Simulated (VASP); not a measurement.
# CaSi2Pd2 (I4/mmm) in VASP: a series of runs

The runs below take CaSi2Pd2 through single point, with PBE.

Everything below comes from runs of VASP 6.6.1. Logs are shortened: lines on timing, memory, paths and dates and some standing lists are left out, and cuts for length are marked.

## (1) The crystal as given

It takes space group I4/mmm (No. 139, tetragonal). The conventional cell has a = 4.199 Å, b = 4.199 Å, c = 9.877 Å, α = 90.00°, β = 90.00°, γ = 90.00°. Ca (site symmetry 4/mmm) is surrounded by 8 Si at 3.20 Å and 8 Pd at 3.24 Å. Si (site symmetry 4mm) has 1 Si at 2.39 Å and 4 Pd at 2.45 Å as nearest neighbours. Pd (site symmetry -4m2) has 4 Si at 2.45 Å as nearest neighbours.

The cell comes from a database or a generator and needn't be the stable form of this composition.

## (2) Single point, PBE

INCAR

```
ALGO = Normal ; EDIFF = 1E-6
ENCUT = 520 ; GGA = PE
ISIF = 2 ; ISMEAR = 0
LASPH = True ; LCHARG = False
LREAL = False ; LWAVE = False
NBANDS = 27 ; NELM = 100
PREC = Accurate ; SIGMA = 0.1
```

KPOINTS

```
k-points
0
Gamma
  6 6 6
```

POSCAR

```
CaSi2Pd2
1.0
   -2.0992535536      2.0992535536      4.9384893430
    2.0992535536     -2.0992535536      4.9384893430
    2.0992535536      2.0992535536     -4.9384893430
Ca Si Pd
1 2 2
Direct
    0.0000000000      0.0000000000      0.0000000000
    0.3788029200      0.3788029200      0.0000000000
    0.6211970800      0.6211970800      0.0000000000
    0.2500000000      0.7500000000      0.5000000000
    0.7500000000      0.2500000000      0.5000000000
```

Potentials or basis: VASP PAW PBE potentials, release 64 (Ca_sv, Si, Pd).

Launch:

```console
$ cat potpaw_PBE.64/Ca_sv/POTCAR potpaw_PBE.64/Si/POTCAR potpaw_PBE.64/Pd/POTCAR > POTCAR
$ mpirun -np 1 vasp_std > vasp.out
```

OUTCAR:

```text
EDIFF = 1E-6
   ENCUT = 520
   GGA = PE
   ISIF = 2
   ISMEAR = 0
   LASPH = True
   LREAL = False
   NELM = 100
   PREC = Accurate

 ion  position               nearest neighbor table
   1  0.000  0.000  0.000-   5 3.24   4 3.24   5 3.24   4 3.24   4 3.24   5 3.24   4 3.24   5 3.24

   2  0.379  0.379  0.000-   3 2.39   4 2.45   5 2.45   4 2.45   5 2.45
   3  0.621  0.621  0.000-   2 2.39   5 2.45   4 2.45   4 2.45   5 2.45
   4  0.250  0.750  0.500-   2 2.45   3 2.45   2 2.45   3 2.45   5 2.97   5 2.97   5 2.97   5 2.97
                             1 3.24   1 3.24   1 3.24   1 3.24
   5  0.750  0.250  0.500-   2 2.45   3 2.45   2 2.45   3 2.45   4 2.97   4 2.97   4 2.97   4 2.97
                             1 3.24   1 3.24   1 3.24   1 3.24

  LATTYP: Found a body centered tetragonal cell.
 ALAT       =     4.1985071072
 C/A-ratio  =     2.3524977888

  Lattice vectors:

 A1 = (  -2.0992535536,   2.0992535536,   4.9384893430)
 A2 = (   2.0992535536,  -2.0992535536,   4.9384893430)
 A3 = (   2.0992535536,   2.0992535536,  -4.9384893430)

Analysis of symmetry for initial positions (statically):
=====================================================================
 Subroutine PRICEL returns:
 Original cell was already a primitive cell.

 Routine SETGRP: Setting up the symmetry group for a
 body centered tetragonal supercell.

 Subroutine GETGRP returns: Found 16 space group operations
 (whereof 16 operations were pure point group operations)
 out of a pool of 16 trial point group operations.

The static configuration has the point symmetry D_4h.

Analysis of symmetry for dynamics (positions and initial velocities):
=====================================================================
 Subroutine PRICEL returns:
 Original cell was already a primitive cell.

 Routine SETGRP: Setting up the symmetry group for a
 body centered tetragonal supercell.

 Subroutine GETGRP returns: Found 16 space group operations
 (whereof 16 operations were pure point group operations)
 out of a pool of 16 trial point group operations.

The dynamic configuration has the point symmetry D_4h.

 Subroutine INISYM returns: Found 16 space group operations
 (whereof 16 operations are pure point group operations),
 and found     1 'primitive' translations

----------------------------------------------------------------------------------------

                                     Primitive cell

[... 93 lines left out ...]
   LASPH  =      T    aspherical Exc in radial PAW
   ENCUT  =  520.0 eV  38.22 Ry    6.18 a.u.  10.71 10.71 10.71*2*pi/ulx,y,z
   NELM   =    100;   NELMIN=  2; NELMDL= -5     # of ELM steps
   EDIFF  = 0.1E-05   stopping-criterion for ELM
   LREAL  =      F    real-space projection
   EDIFFG = 0.1E-04   stopping-criterion for IOM
   NSW    =      0    number of steps for IOM
   IBRION =     -1    ionic relax: 0-MD 1-quasi-New 2-CG
   NFREE  =      0    steps in history (QN), initial steepest desc. (CG)
   ISIF   =      2    stress and relaxation
   ISYM   =      2    0-nonsym 1-usesym 2-fastsym
   POTIM  = 0.5000    time-step for ionic-motion
   TEBEG  =    0.0;   TEEND  =   0.0 temperature during run
   PSTRESS=    0.0 pullay stress
   NELECT =      38.0000    total number of electrons
   NUPDOWN=      -1.0000    fix difference up-down
   EMIN   =  10.00;   EMAX   =-10.00  energy-range for DOS
   EFERMI =   0.00;   METHOD = LEGACY
   ISMEAR =     0;   SIGMA  =   0.10  broadening in eV -4-tet -1-fermi 0-gaus
   EFERMI_NEDOS =   21; number of points for ismear=-14 and -15
   IALGO  =     38    algorithm
   IMIX   =      4    mixing-type and parameters
     AMIX     =   0.40;   BMIX     =  1.00
     AMIX_MAG =   1.60;   BMIX_MAG =  1.00
  volume/ion in A,a.u.               =      17.41       117.49
  Fermi-wavevector in a.u.,A,eV,Ry     =   1.241866  2.346786 20.983328  1.542231
  Thomas-Fermi vector in A             =   2.376245
   LORBIT       =      0    0 simple, 1 ext, 2 COOP (PROOUT), +10 PAW based schemes
   GGA     = PE    functional components
   LHFCALC =     F    Hartree Fock is set to
   AEXX    =    0.0000 exact exchange contribution
   IVDW    =     0    specifies the selected vdW correction
   LEPSILON=     F    determine dielectric tensor
   LRPA    =     F    only Hartree local field effects (RPA)
 non-spin polarized calculation
 Gauss-broadening in eV      SIGMA  =   0.10
  energy-cutoff  :      520.00
  volume of cell :       87.05
 maximum number of plane-waves:      2364
 NGX is ok and might be reduce to    48
   NGX = 21   NGY = 21   NGZ = 21

 number of electron      37.9999997 magnetization

 Free energy of the ion-electron system (eV)
  ---------------------------------------------------
  ext. energy  EPLUGINS =         0.00000000
  ---------------------------------------------------
  free energy    TOTEN  =       -27.15345456 eV

  energy without entropy =      -27.13727260  energy(sigma->0) =      -27.14536358

 E-fermi :   7.7988     XC(G=0): -11.1156

 val. band max:        7.7911785006   @ k =   0.1667   0.0000  -0.0000
 cond. band min:       7.8642423676   @ k =  -0.3333  -0.3333   0.1667
 fundamental gap:      0.0730638671
 Fermi energy:         7.7988171939

 k-point     1 :       0.0000    0.0000    0.0000
  band No.  band energies     occupation
      1     -32.7744      2.00000
      2     -13.8211      2.00000
      3     -13.8152      2.00000
      4     -13.8152      2.00000
      5      -2.7316      2.00000
      6       0.1403      2.00000
[... 709 lines left out ...]
     26      12.5398      0.00000
     27      12.7358      0.00000

 [... further k-points ...]
[... 5 lines left out ...]
  --------------------------------------------------------------------------------------
  -------------------------------------------------------------------------------------
  Total        1.1818677      1.1818677      0.9456360      0.0000000      0.0000000      0.0000000
  in kB       21.7518161     21.7518161     17.4040649      0.0000000      0.0000000      0.0000000
  external PRESSURE =      20.3025657 kB  Pullay stress =       0.0000000 kB

 VOLUME and BASIS-vectors are now :
 -----------------------------------------------------------------------------
  energy-cutoff  :      520.00
  volume of cell :       87.05
      direct lattice vectors                 reciprocal lattice vectors
    -2.099253554  2.099253554  4.938489343     0.000000000  0.238179899  0.101245536
     2.099253554 -2.099253554  4.938489343     0.238179899  0.000000000  0.101245536
     2.099253554  2.099253554 -4.938489343     0.238179899  0.238179899  0.000000000

 POSITION                                       TOTAL-FORCE (eV/Angst)
 -----------------------------------------------------------------------------------
      0.00000      0.00000      0.00000        -0.000000     -0.000000     -0.000000
      0.00000      0.00000      3.74143         0.000000      0.000000      0.022713
      0.00000      0.00000      6.13555         0.000000      0.000000     -0.022713
      2.09925      0.00000      2.46924        -0.000000     -0.000000     -0.000000
      0.00000      2.09925      2.46924        -0.000000     -0.000000     -0.000000
 -----------------------------------------------------------------------------------
    total drift:                                0.000000     -0.000000      0.000000

  FREE ENERGIE OF THE ION-ELECTRON SYSTEM (eV)
  ---------------------------------------------------
  free  energy   TOTEN  =       -27.1534545614 eV

  energy  without entropy=      -27.1372726025  energy(sigma->0) =      -27.14536358
```

OSZICAR:

```text
N       E                     dE             d eps       ncg     rms          rms(c)
DAV:   1     0.238332849020E+03    0.23833E+03   -0.18185E+04  1620   0.133E+03
DAV:   2    -0.176969292780E+02   -0.25603E+03   -0.24842E+03  1700   0.311E+02
DAV:   3    -0.282333495843E+02   -0.10536E+02   -0.10383E+02  2326   0.585E+01
DAV:   4    -0.285777982383E+02   -0.34445E+00   -0.34266E+00  2554   0.881E+00
DAV:   5    -0.285824504573E+02   -0.46522E-02   -0.46503E-02  2265   0.102E+00    0.134E+01
DAV:   6    -0.278657839114E+02    0.71667E+00   -0.15038E+01  2000   0.261E+01    0.777E+00
DAV:   7    -0.271956400543E+02    0.67014E+00   -0.27868E+00  2008   0.128E+01    0.394E+00
DAV:   8    -0.271738066440E+02    0.21833E-01   -0.28123E-01  2137   0.285E+00    0.119E+00
DAV:   9    -0.271531406690E+02    0.20666E-01   -0.89287E-02  1924   0.213E+00    0.329E-01
DAV:  10    -0.271535263924E+02   -0.38572E-03   -0.36131E-03  2029   0.363E-01    0.205E-01
DAV:  11    -0.271534472144E+02    0.79178E-04   -0.71811E-04  2236   0.187E-01    0.469E-02
DAV:  12    -0.271534545893E+02   -0.73748E-05   -0.39911E-05  2037   0.370E-02    0.137E-02
DAV:  13    -0.271534545614E+02    0.27904E-07   -0.28788E-06  1976   0.855E-03
   1 F= -.27153455E+02 E0= -.27145364E+02  d E =-.161820E-01
```

stdout:

```text
POSCAR found type information on POSCAR CaSiPd
 POSCAR found :  3 types and       5 ions
 scaLAPACK will be used
 LDA part: xc-table for (Slater+PW92), standard interpolation
 POSCAR, INCAR and KPOINTS ok, starting setup
 FFT: planning ... GRIDC
 FFT: planning ... GRID_SOFT
 FFT: planning ... GRID
 WAVECAR not read
 entering main loop
```

Run time: 1.9 min. Hardware: 1 thread of Intel Xeon Platinum 8259CL at 2.50GHz (Skylake/Cascade Lake), shared host; peak memory 0.35 GiB.

Results:

* Free energy: -27.1535 eV
* Pressure: 2.0 GPa
* Largest force: 0.023 eV/Å
* Band gap on the k mesh: none (metal or under the smearing width)

Forces in eV/Å, atoms in the order of the input:
```
Ca   0.000  0.000  0.000
Si   0.000  0.000  0.023
Si   0.000  0.000 -0.023
Pd   0.000  0.000  0.000
Pd   0.000  0.000  0.000
```

Stress tensor (GPa, compression positive):
```
2.18 0.00 0.00
0.00 2.18 0.00
0.00 0.00 1.74
```

## (3) Single point, PBE

INCAR

```
SYSTEM = CaSi2Pd2
ALGO = Normal
EDIFF = 1E-7
ENCUT = 520
GGA = PE
ISIF = 2
ISMEAR = 0
LASPH = .True.
LCHARG = .False.
LREAL = .False.
LWAVE = .False.
NBANDS = 27
NELM = 100
PREC = Accurate
SIGMA = 0.1
```

KPOINTS

```
k-points
0
Gamma
  4 4 4
  0 0 0
```

POSCAR is that of step 2.

Potentials or basis: VASP PAW PBE potentials, release 64 (Ca_sv, Si, Pd).

Launch:

```console
$ cat potpaw_PBE.64/Ca_sv/POTCAR potpaw_PBE.64/Si/POTCAR potpaw_PBE.64/Pd/POTCAR > POTCAR
$ mpirun -np 1 vasp_std > vasp.out
```

Wall time 62 s (1 thread of Intel Xeon Platinum 8259CL at 2.50GHz (Skylake/Cascade Lake), shared host); peak memory 0.33 GiB.

Results (log left out):

| Property | Result |
| --- | --- |
| Free energy | -27.0612 eV |
| Pressure | 2.2 GPa |
| Largest force | 0.357 eV/Å |
| Band gap on the k mesh | none (metal or under the smearing width) |

Forces in eV/Å, atoms in the order of the input:
```
Ca   0.000  0.000  0.000
Si   0.000  0.000  0.357
Si   0.000  0.000 -0.357
Pd   0.000  0.000  0.000
Pd   0.000  0.000  0.000
```

Stress tensor (GPa, compression positive):
```
1.65 0.00 0.00
0.00 1.65 0.00
0.00 0.00 3.29
```

Levels at points of the mesh, in eV from the Fermi level:
| k point | band 17 | band 18 | band 19 | band 20 | band 21 | band 22 |
| --- | --- | --- | --- | --- | --- | --- |
| (0.00, 0.00, 0.00) | -1.73 | -0.85 | -0.85 | 0.75 | 1.48 | 1.48 |
| (0.50, 0.00, 0.00) | -2.89 | -1.63 | 0.02 | 1.53 | 2.29 | 2.70 |
| (0.50, 0.50, 0.00) | -3.03 | -2.20 | -1.07 | -0.66 | -0.59 | 3.24 |
| (0.50, 0.50, 0.50) | -1.26 | -1.26 | 0.57 | 1.41 | 3.38 | 3.57 |

Caveat: the k mesh is coarse (spacing up to 0.53 Å⁻¹), so the values aren't converged.
